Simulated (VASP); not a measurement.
Zn15CuO16 (a cell with a defect): single point with PBEsol+U

The system is Zn15CuO16 (a cell with a defect).

```
Cu Zn O
1.0
     6.49880    0.00000    0.00000
    -3.24940    5.62813    0.00000
     0.00000    0.00000   10.40760
Cu Zn O
1 15 16
Direct
  0.16667 0.33333 0.00000
  0.16667 0.33333 0.50000
  0.16667 0.83333 0.00000
  0.16667 0.83333 0.50000
  0.66667 0.33333 0.00000
  0.66667 0.33333 0.50000
  0.66667 0.83333 0.00000
  0.66667 0.83333 0.50000
  0.33333 0.16667 0.25000
  0.33333 0.16667 0.75000
  0.33333 0.66667 0.25000
  0.33333 0.66667 0.75000
  0.83333 0.16667 0.25000
  0.83333 0.16667 0.75000
  0.83333 0.66667 0.25000
  0.83333 0.66667 0.75000
  0.16667 0.33333 0.19105
  0.16667 0.33333 0.69105
  0.16667 0.83333 0.19105
  0.16667 0.83333 0.69105
  0.66667 0.33333 0.19105
  0.66667 0.33333 0.69105
  0.66667 0.83333 0.19105
  0.66667 0.83333 0.69105
  0.33333 0.16667 0.44105
  0.33333 0.16667 0.94105
  0.33333 0.66667 0.44105
  0.33333 0.66667 0.94105
  0.83333 0.16667 0.44105
  0.83333 0.16667 0.94105
  0.83333 0.66667 0.44105
  0.83333 0.66667 0.94105
```

```
Program                : VASP 6.6.1
Task                   : single point
Functional             : PBEsol
Potentials or basis    : VASP PAW PBE potentials, release 64 (Cu, Zn, O)
Cutoff                 : 450 eV
k mesh                 : 3 × 3 × 2
Occupations            : gaussian, width 0.03 eV
Spin                   : no spin polarisation
Hubbard terms          : Cu d U = 5 eV
Dq                     : 0
Further INCAR settings : LREAL = Auto; ALGO = Normal; EDIFF = 1e-05; NBANDS = 166
```

- Largest force: 0.340 eV/Å
- Band gap on the k mesh: none (metal or under the smearing width)
- Valence electrons inside the program's atomic spheres: Cu 10.02; Zn 10.86, 10.85; O 4.98, 4.99, 4.97, 5.00

Forces on the atoms (eV/Å):
```
Cu   0.000  0.000 -0.135
Zn   0.000  0.000 -0.017
Zn   0.053  0.031  0.030
Zn   0.008  0.005  0.010
Zn   0.000 -0.061  0.030
Zn   0.000 -0.009  0.010
Zn  -0.053  0.031  0.030
Zn  -0.008  0.005  0.010
Zn  -0.161  0.093 -0.049
Zn  -0.049  0.029  0.106
Zn   0.000 -0.185 -0.049
Zn   0.000 -0.057  0.106
Zn   0.161  0.093 -0.049
Zn   0.049  0.029  0.106
Zn   0.000  0.000  0.036
Zn   0.000  0.000 -0.006
O    0.000  0.000  0.340
O    0.000  0.000 -0.071
O    0.001  0.001 -0.067
O   -0.014 -0.008 -0.020
O    0.000 -0.001 -0.067
O    0.000  0.016 -0.020
O   -0.001  0.001 -0.067
O    0.014 -0.008 -0.020
O    0.030 -0.017  0.009
O    0.043 -0.025 -0.062
O    0.000  0.034  0.009
O    0.000  0.049 -0.062
O   -0.030 -0.017  0.009
O   -0.043 -0.025 -0.062
O    0.000  0.000 -0.032
O    0.000  0.000  0.014
```

Levels at points of the mesh, in eV from the Fermi level:
```
           k point  band 139  band 140  band 141  band 142  band 143  band 144  band 145  band 146  band 147  band 148
(0.00, 0.00, 0.00)     -0.62     -0.42     -0.42     -0.07      0.14      0.14      0.50      3.13      3.21      4.89
(0.00, 0.00, 0.50)     -0.70     -0.42     -0.36     -0.36      0.13      0.13      1.62      1.69      4.36      4.45
```

Eigenvalues of the final occupation matrices:
```
    site  spin  trace               eigenvalues
site 1 d     1   4.67  0.88 0.88 0.97 0.97 0.98
site 1 d     2   4.67  0.88 0.88 0.97 0.97 0.98
```

Wall time 3.2 min on 4 MPI ranks on Intel(R) Xeon(R) Platinum 8488C (Sapphire Rapids), on a shared host, peak memory 0.53 GiB a rank.

Caveat: the k mesh is coarse (spacing up to 0.37 Å⁻¹), so the values aren't converged; the PAW data sets were made with another functional, which shifts forces and pressure a little; an odd number of electrons without spin polarisation forces a metal; a magnetic or distorted state may lie lower; the run has no spin polarisation; U without spin polarisation on a metal has little footing.
